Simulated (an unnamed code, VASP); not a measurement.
# HCl: VASP beside the unnamed code

One calculation is typed for both programs; each brings its own data sets and cutoff. How far apart do they land? The cell comes out of the VASP series on this material, whose earlier steps may have relaxed, scaled or displaced it; both programs get it as it stands.

Method: plane waves, with VASP 6.6.1 beside it; band structure at HSE06, in the unnamed code.

### 1. Starting point

The structure is orthorhombic, space group Imm2 (No. 44). The conventional cell has a = 4.251 Å, b = 5.748 Å, c = 4.344 Å, α = 90.00°, β = 90.00°, γ = 90.00°. H has 1 Cl at 1.29 Å nearest. Nearest to Cl lie 1 H at 1.29 Å. Farther neighbours and most contacts between anions are not listed.

### 2. The unnamed code: band structure, HSE06

The unnamed code runs on its default PAW (the set named soft_2) files.

The same path points are solved in both programs, so levels can be compared one by one.

input.yaml reads:

```yaml
crystal:
  lattice:
    - [-2.125369, 2.874181, 2.171904]
    - [2.125369, -2.874181, 2.171904]
    - [2.125369, 2.874181, -2.171904]
  atoms:
    - { symbol: H, position: [0.685437448, 0.685437448, 0.0] }
    - { symbol: Cl, position: [0.982562552, 0.982562552, 0.0] }
hamiltonian:
  xc: { exchange: pbe, correlation: pbe, exx: { coeff: 0.25, omega: 0.2 } }
  pseudopotentials: { kind: paw }
kpoints:
  mp_grid: { grid: [6, 6, 6] }
  band_path:
    path:
      - [0.0, 0.0, 0.0]
      - [0.37138, -0.40202, -0.37138]
      - [0.19961, -0.49568, -0.19961]
      - [-0.14286, -0.35714, -0.14286]
      - [-0.07143, -0.07143, -0.42857]
      - [-0.33146, 0.33146, -0.59711]
      - [-0.5, 0.5, -0.5]
      - [-0.05611, -0.05611, 0.05611]
      - [-0.4234, -0.28054, 0.28054]
      - [-0.35714, -0.14286, -0.14286]
      - [-0.36039, -0.42513, 0.36039]
      - [-0.5, 0.5, -0.5]
    npoints: 1
scf:
  occupations: { method: gaussian, width: 0.02 }
  n_extra_bands: 7
output:
  forces: true
  stress: true
  eigenvalues: true
```

Launch:

```
dft run input.yaml --threads 4 --pin off --max-ram 9216MiB --backend cpu --events-out ev --progress --plain --runs-dir out
```

Numbers of over 12 decimals in the logs are rounded to 6 here.

Log:

```text
Warning: output.stress: scf.convergence.dr2_threshold = 1e-7 eV (the SCF's general default) is looser than the 2e-10 eV advised for a printed stress (1e-10 eV for each atom of the cell: 2). What an SCF threshold leaves in a stress goes as its square root, and in the free energy as the threshold itself, and one threshold admits the most on a small cell: [figures from the program's tests cut] Set scf.convergence.dr2_threshold to 2e-10 eV or tighter. The threshold is an SCF's pass mark: one that does not reach it within its budget of iterations ends unconverged, or closes short of it on a stop that the run arms, and scf.convergence.dr2_threshold's page says what that costs each kind of run
Warning: output.stress: scf.exx.energy_threshold = 1e-6 eV is looser than the 2e-8 eV advised for a stress under a hybrid functional (1e-8 eV for each atom of the cell: 2). Every SCF of the exchange loop can meet its threshold on dr2 while the loop round them stops early: no threshold on dr2 bounds what that leaves in the stress. Set scf.exx.energy_threshold to 2e-8 eV or tighter. The threshold is the loop's pass mark: a loop that does not reach it within its budget of cycles ends unconverged, and scf.exx.energy_threshold's page has the law
scf.n_extra_bands = 7 over 4 filled bands (N_el = 8.0): the run solves 11 bands
Engine: dft, x86_64-unknown-linux-gnu
Pseudopotentials: kind: paw
Pseudopotential: H, paw, valence charge 1, recommended cutoff 420 eV (normal), H.paw
Pseudopotential: Cl, paw, valence charge 7, recommended cutoff 420 eV (normal), Cl.paw
Functional definition: unnamed
  parameter a_1 = 0.25
  parameter omega_1 = 0.2/angstrom
  exchange = pbe_x + (-a_1)*pbe_x_sr(omega_1) + a_1*exact_x_sr(omega_1)
  correlation = pbe_c
Crystal: 2 atoms, lattice volume = 53.070 Å³
Basis set: ecut = 420 eV, 1013 PW (Γ), exchange–correlation on 60×60×60 points (8 copies of the dense FFT grid, shifted against one another)
Bands: 11, of which v1, the nominal top of the filled ones, is band 4 counted from 1 (3 counted from 0)
Symmetry: 4 space group operations
Space group: Imm2 (ITA 44), of the structure as read, at distance tolerance 3.8e-5 Å
k-points: 46 of 216 (time reversal used)
Non-local potential: H, projectors of the file, l = 0: 2, l = 1: 1
Non-local potential: Cl, projectors of the file, l = 0: 2, l = 1: 2, l = 2: 2
PAW form: soft (Blöchl's): semilocal exchange-correlation on the pseudo side does not see the compensation charge
PAW frozen core: Cl, regenerated for the run's functional, and the local potential with it (the file was generated under x = pbe(κ = 0.804, μ = 0.219515), c = pbe(β = 0.066725))
PAW one-centre angular grid: H, 110 points (default); XC on 64 Gauss nodes
PAW one-centre angular grid: Cl, 110 points (default); XC on 64 Gauss nodes
Initial density: superposition of atomic densities (neutral atoms: chi_scale 0, normalization atom), corrected by the library's trained network
Initial wavefunctions: pseudopotential atomic-orbital guess
Functional: x = pbe(κ = 0.804, μ = 0.219515), c = pbe(β = 0.066725), warm-up for x = pbe(κ = 0.804, μ = 0.219515) + 0.25 (exact − pbe) at short range (hse, ω = 0.2 Å⁻¹), c = pbe(β = 0.066725)
SCF iter   1: F=—  HF=-1096.275234 eV  |F-HF|=—  |Δ(HF+E_count)|=         —  Δρ=1.19e-3  dr2=3.90e-4  ethr=1.77e-3  ⟨swp⟩=2.0  Hψ=3911  notcnv=0
preconditioner: auto → none  [insulator: Δε(μ)=5.081 eV  Ē_g=16.569 eV  σ=0.020 eV  W_gap=1.00  n_scr=8 (ndim 8)  ℏωp=14.4 eV  f_vac=0.154  D(μ)=0.00/eV (n_scr^D=0)]
SCF iter   2: F=-1096.275461 eV  HF=-1096.275288 eV  |F-HF|=1.73e-4  |Δ(HF+E_count)|=   5.38e-5  Δρ=5.89e-4  dr2=8.33e-5  ethr=4.88e-6  ⟨swp⟩=3.0  Hψ=1085  notcnv=0  defer=23
SCF 1 stopped early in 2 iterations: F = -1096.275461 eV  dr2 = 8.33e-5
  greatest PAW one-centre occupation: 0.908 electrons in one spin orbital (limit 2), on the Cl atom at site 1 (counted from 0), in its partial waves of l = 0
Initial density: handed on by an earlier stage of this run
Initial wavefunctions: those handed on with the density
Functional: x = pbe(κ = 0.804, μ = 0.219515) + 0.25 (exact − pbe) at short range (hse, ω = 0.2 Å⁻¹), c = pbe(β = 0.066725)
Exchange kernel: α = 0.2500, screened, ω = 0.2000 Å⁻¹, Wigner–Seitz truncation, v(0) = 1130.6824 eV·Å³, q-mesh 6×6×6, nearest image of the exchange supercell L = 25.10 Å, pair-density grid 15×15×15, without the augmentation charges, whose exchange is taken in its separable form by FFT convolution over the k-point mesh (sized by the pseudopotential files, 24×24×24 at the most), smooth part of the exact exchange by density-matrix convolution
Frozen-core exchange: fock
SCF iter   1: F=—  HF=-1096.980735 eV  |F-HF|=—  |Δ(HF+E_count)|=         —  Δρ=2.80e-3  dr2=2.46e-3  ethr=1.04e-5  ⟨swp⟩=7.2  Hψ=2352  notcnv=0
preconditioner: auto → none  [insulator: Δε(μ)=6.615 eV  Ē_g=18.565 eV  σ=0.020 eV  W_gap=1.00  n_scr=8 (ndim 8)  ℏωp=14.4 eV  f_vac=0.153  D(μ)=0.00/eV (n_scr^D=0)]
SCF iter   2: F=—  HF=-1096.980216 eV  |F-HF|=—  |Δ(HF+E_count)|=   5.20e-4  Δρ=1.26e-3  dr2=4.90e-4  ethr=1.04e-5  ⟨swp⟩=2.0  Hψ=920  notcnv=0
iter 3 solved again at ethr=4.59e-7 eV; its pass at ethr=5.21e-6 eV (dr2=3.67e-5 eV) is discarded
SCF iter   3: F=—  HF=-1096.981010 eV  |F-HF|=—  |Δ(HF+E_count)|=   7.94e-4  Δρ=2.75e-4  dr2=4.07e-5  ethr=4.59e-7  ⟨swp⟩=2.1  Hψ=1814  notcnv=0  defer=2
SCF iter   4: F=—  HF=-1096.980998 eV  |F-HF|=—  |Δ(HF+E_count)|=   1.16e-5  Δρ=4.80e-5  dr2=1.60e-6  ethr=4.59e-7  ⟨swp⟩=2.2  Hψ=707  notcnv=0
SCF iter   5: F=-1096.981002 eV  HF=-1096.981002 eV  |F-HF|=1.08e-7  |Δ(HF+E_count)|=   3.59e-6  Δρ=2.27e-5  dr2=1.72e-7  ethr=1.51e-8  ⟨swp⟩=3.4  Hψ=991  notcnv=0  defer=5
SCF 2 stopped early in 5 iterations: F = -1096.981002 eV  dr2 = 1.72e-7
  Residual-converged pass: ⟨swp⟩=3.1  Hψ=813  notcnv=0  max |occ|·‖R‖ = 6.6e-6 eV (tolerance 6.7e-6 eV)  dr2=1.72e-7  dr2_onsite=4.54e-9  max |Δocc| = 0.0e0
  greatest PAW one-centre occupation: 0.917 electrons in one spin orbital (limit 2), on the Cl atom at site 1 (counted from 0), in its partial waves of l = 0
hybrid outer 1: dexx = +9.611e-4 eV, tail = 2.62e-6 eV
Exchange kernel: α = 0.2500, screened, ω = 0.2000 Å⁻¹, Wigner–Seitz truncation, v(0) = 1130.6824 eV·Å³, q-mesh 6×6×6, nearest image of the exchange supercell L = 25.10 Å, pair-density grid 15×15×15, without the augmentation charges, whose exchange is taken in its separable form by FFT convolution over the k-point mesh (sized by the pseudopotential files, 24×24×24 at the most), smooth part of the exact exchange by density-matrix convolution
Frozen-core exchange: fock
SCF iter   1: F=—  HF=-1096.981004 eV  |F-HF|=—  |Δ(HF+E_count)|=         —  Δρ=1.88e-5  dr2=1.05e-7  ethr=1.64e-7  ⟨swp⟩=5.5  Hψ=1682  notcnv=0
preconditioner: auto → none  [insulator: Δε(μ)=6.610 eV  Ē_g=18.562 eV  σ=0.020 eV  W_gap=1.00  n_scr=8 (ndim 8)  ℏωp=14.4 eV  f_vac=0.170  D(μ)=0.00/eV (n_scr^D=0)]
SCF iter   2: F=—  HF=-1096.981004 eV  |F-HF|=—  |Δ(HF+E_count)|=   2.66e-8  Δρ=7.25e-6  dr2=1.11e-8  ethr=1.25e-9  ⟨swp⟩=2.1  Hψ=694  notcnv=0
SCF iter   3: F=-1096.981004 eV  HF=-1096.981004 eV  |F-HF|=1.47e-10  |Δ(HF+E_count)|=   2.29e-8  Δρ=1.14e-6  dr2=3.04e-10  ethr=8.83e-11  ⟨swp⟩=3.6  Hψ=1000  notcnv=0  defer=9
SCF 3 converged in 3 iterations: F = -1096.981004 eV  dr2 = 3.04e-10
  Residual-converged pass: ⟨swp⟩=3.0  Hψ=866  notcnv=0  max |occ|·‖R‖ = 4.4e-7 eV (tolerance 4.4e-7 eV)  dr2=3.02e-10  dr2_onsite=1.33e-11  max |Δocc| = 0.0e0
hybrid outer 2: dexx = +3.231e-8 eV, tail = 1.37e-9 eV, Δε = 1.07e-3 eV (about 2.55e-5 eV left of the loop's levels), ΔF = 4.73e-3 eV/Å (tail 4.24e-4)
NSCF: frozen V_eff on 12 k-points
hybrid SCF converged: 2 outer / 8 inner (+2 warm-up), last move |dexx| = 3.23e-8 eV, tail = 1.37e-9 eV
Stability not checked: this state was not tested for a lower state beside it, because the functional holds exact exchange (a hybrid, or Hartree-Fock), whose exchange loop this test does not read (fock_operator; see scf.lower_state_search)
Free energy (F): -1096.981004 eV
Frozen-core exchange: fock
Harris-Foulkes:  -1096.981004 eV  (|F-HF|=1.47e-10)
Internal energy: -1096.981004 eV  (E = F + TS)
E sigma→0 (E₀):  -1096.981004 eV
Fermi energy:    -1.032526 eV
--- Per-component energies (eV) ---
  E_band       = -74.405496
  E_kinetic    = 172.729734
  E_local      = -373.065719  (includes V_loc(G=0)·N_el)
  E_nonlocal   = 30.036523
  E_hartree    = 118.374008
  E_xc         = -92.219824
  E_vxc        = -105.191928  (∫ρ·V_xc dr)
  E_exx        = -17.033704  (= α·E_x^exact, valence–valence)
  E_paw        = -666.177936  (= ΣΔE_a)
  E_vpaw       = -1.593587  (= ΣTr[D̂ρ^β])
  E_aug_tail   = -0.001042  (compensation charges beyond the density's cutoff)
  E_ewald      = -269.511839
  E_core_change = -0.111204  (= ΣΔE_core)
  E_smearing   = -0.000000  (= −TS)
  E_closure    = -0.000000  (closes the sum)
  Σ components = -1096.981004   (vs F -1096.981004, Δ=0.00e0)
--- Forces (eV/Å), atoms counted from 1 ---
  atom   1  H     -0.00000000     0.00000000     0.34266679
  atom   2  Cl    -0.00000000     0.00000000    -0.34266054
  max |Σ_I F_I| component: 6.25e-6 eV/Å
--- Stress (GPa, compression-positive) ---
        0.113126       0.000000       0.000000
        0.000000      -0.160512       0.000000
        0.000000       0.000000      -0.896194
  P = ⅓ Tr σ = -0.3145 GPa (-3.145 kbar)
--- Band table (eV; the first three rows and the last of 46) ---
  k-point 0: bands = [-19.1848, -8.1550, -4.3442, -4.3374, 2.2723, 6.0526, 9.0959, 9.9543, ... 3 higher]
  k-point 1: bands = [-19.1526, -8.1812, -4.6543, -4.3657, 2.6262, 6.1230, 9.1805, 9.4236, ... 3 higher]
  k-point 2: bands = [-19.0871, -8.2325, -5.2016, -4.4127, 3.0325, 6.7125, 8.5829, 8.9179, ... 3 higher]
  k-point 45: bands = [-18.9920, -8.4288, -5.3425, -4.7534, 2.7916, 6.4210, 9.1140, 11.8629, ... 3 higher]
```

Elapsed: 24 s, on 4 threads of Intel Xeon 6975P-C (Granite Rapids), shared host; peak memory 1.2 GiB.

In the SCF lines HF is the Harris–Foulkes energy and dr2 the Hartree energy of the density residual, in eV; the loop may stop once dr2 is under the threshold and the program's other checks hold. Hψ counts applications of the Hamiltonian.

### 3. VASP: band structure, HSE06

The same cell, functional, mesh and smearing now go to VASP, with its own data sets and cutoff.

Lines of VASP's logs that name or quote its potential files are left out.

INCAR reads:

```
SYSTEM = HCl
PREC = Accurate
ENCUT = 400
EDIFF = 1E-06
NELM = 100
ISMEAR = 0
SIGMA = 0.02
LREAL = .FALSE.
ALGO = Normal
LHFCALC = .TRUE.
AEXX = 0.25
GGA = PE
HFSCREEN = 0.2
LASPH = .TRUE.
NBANDS = 10
PRECFOCK = Fast
LORBIT = 11
LWAVE = .FALSE.
LCHARG = .FALSE.
KPAR = 4
ISIF = 2
```

POSCAR reads:

```
HCl
1.0
   -2.1253690000      2.8741810000      2.1719040000
    2.1253690000     -2.8741810000      2.1719040000
    2.1253690000      2.8741810000     -2.1719040000
H Cl
1 1
Direct
    0.6854374480      0.6854374480      0.0000000000
    0.9825625520      0.9825625520      0.0000000000
```

KPOINTS reads:

```
Automatic mesh
0
Gamma
6 6 6
0 0 0
```

KPOINTS_OPT reads:

```
Line mode
8
Line-mode
Reciprocal
  0.00000000   0.00000000   0.00000000 GAMMA
  0.38670376  -0.38670376  -0.38670376 X

  0.38670376  -0.38670376  -0.38670376 X
  0.27945932  -0.49394820  -0.27945932 L

  0.27945932  -0.49394820  -0.27945932 L
  0.00000000  -0.50000000   0.00000000 T

  0.00000000  -0.50000000   0.00000000 T
 -0.25000000  -0.25000000  -0.25000000 W

 -0.25000000  -0.25000000  -0.25000000 W
  0.00000000   0.00000000  -0.50000000 R

  0.00000000   0.00000000  -0.50000000 R
 -0.38670376   0.38670376  -0.61329624 X1

 -0.38670376   0.38670376  -0.61329624 X1
 -0.50000000   0.50000000  -0.50000000 Z

 -0.50000000   0.50000000  -0.50000000 Z
  0.00000000   0.00000000   0.00000000 GAMMA

  0.00000000   0.00000000   0.00000000 GAMMA
 -0.39275556  -0.39275556   0.39275556 Y

 -0.39275556  -0.39275556   0.39275556 Y
 -0.50000000   0.00000000   0.00000000 S

 -0.50000000   0.00000000   0.00000000 S
 -0.25000000  -0.25000000  -0.25000000 W

 -0.27945932  -0.50605180   0.27945932 L1
 -0.39275556  -0.39275556   0.39275556 Y

 -0.60724444   0.39275556  -0.39275556 Y1
 -0.50000000   0.50000000  -0.50000000 Z
```

PAW data sets: H and Cl (PBE family, release 64).

Launch:

```
mpirun -np 4 vasp_std
```

Log:

```text
[banner, memory and clock lines left out]
running    4 mpi-ranks, on    1 nodes
 distrk:  each k-point on    1 cores,    4 groups
 distr:  one band on    1 cores,    1 groups

 POSCAR found type information on POSCAR H Cl
 POSCAR found :  2 types and       2 ions
 LDA part: xc-table for (Slater+PW92), standard interpolation
 found WAVECAR, reading the header
 POSCAR, INCAR and KPOINTS ok, starting setup
 FFT: planning ... GRIDC
 FFT: planning ... GRID_SOFT
 FFT: planning ... GRID
 reading WAVECAR
 the WAVECAR file was read successfully
 initial charge from wavefunction
 entering main loop
       N       E                     dE             d eps       ncg     rms          rms(c)
DAV:   1    -0.757064303421E+01   -0.75706E+01   -0.98786E-02   972   0.214E+00    0.618E-01
DAV:   2    -0.757139852467E+01   -0.75549E-03   -0.24253E-03  1076   0.350E-01    0.558E-01
DAV:   3    -0.757127664415E+01    0.12188E-03   -0.92222E-05  1208   0.678E-02    0.345E-01
DAV:   4    -0.757123194172E+01    0.44702E-04   -0.33783E-05  1158   0.384E-02    0.206E-01
DAV:   5    -0.757121803725E+01    0.13904E-04   -0.95908E-06  1080   0.217E-02    0.123E-01
DAV:   6    -0.757121366857E+01    0.43687E-05   -0.27993E-06  1042   0.125E-02    0.725E-02
DAV:   7    -0.757121235078E+01    0.13178E-05   -0.97017E-07   980   0.764E-03    0.422E-02
DAV:   8    -0.757121198362E+01    0.36716E-06   -0.36027E-07   872   0.478E-03
   1 F= -.75712120E+01 E0= -.75712120E+01  d E =-.124671E-23
 Start KPOINTS_OPT (optional k-point list driver)
k-point batch [1-46\104]
       N       E                     dE             ncg
DAV:   1    -0.229306070576E+04   -0.12300E+05      920
DAV:   2    -0.357526826574E+04   -0.12822E+04     1252
DAV:   3    -0.366280569523E+04   -0.87537E+02     1064
DAV:   4    -0.366399669107E+04   -0.11910E+01     1218
DAV:   5    -0.366400476919E+04   -0.80781E-02     1326
DAV:   6    -0.366400482066E+04   -0.51470E-04     1372
DAV:   7    -0.366400482097E+04   -0.30333E-06     1250
[...]
k-point batch [93-104\104]
       N       E                     dE             ncg
DAV:   1     0.545016191746E+04   -0.34785E+04      240
DAV:   2     0.512472210564E+04   -0.32544E+03      302
DAV:   3     0.510095633894E+04   -0.23766E+02      268
DAV:   4     0.510064499650E+04   -0.31134E+00      380
DAV:   5     0.510064306704E+04   -0.19295E-02      384
DAV:   6     0.510064306168E+04   -0.53560E-05      372
DAV:   7     0.510064306167E+04   -0.10954E-07      370
```

(Part 1 of 2 ends here.)

[Lines on the potential files, build, host, timing and source positions are cut from VASP's logs without a mark.]

[Logs are printed without paths, hosts, clocks, repeated set-up lines and the standing remarks that a program may print on its own settings, such as how far it seeks lower states.]

[Hosts, paths, dates, database ids (printed as entryN), source tags and the programs' standing remarks are cut or masked in the printed files.]
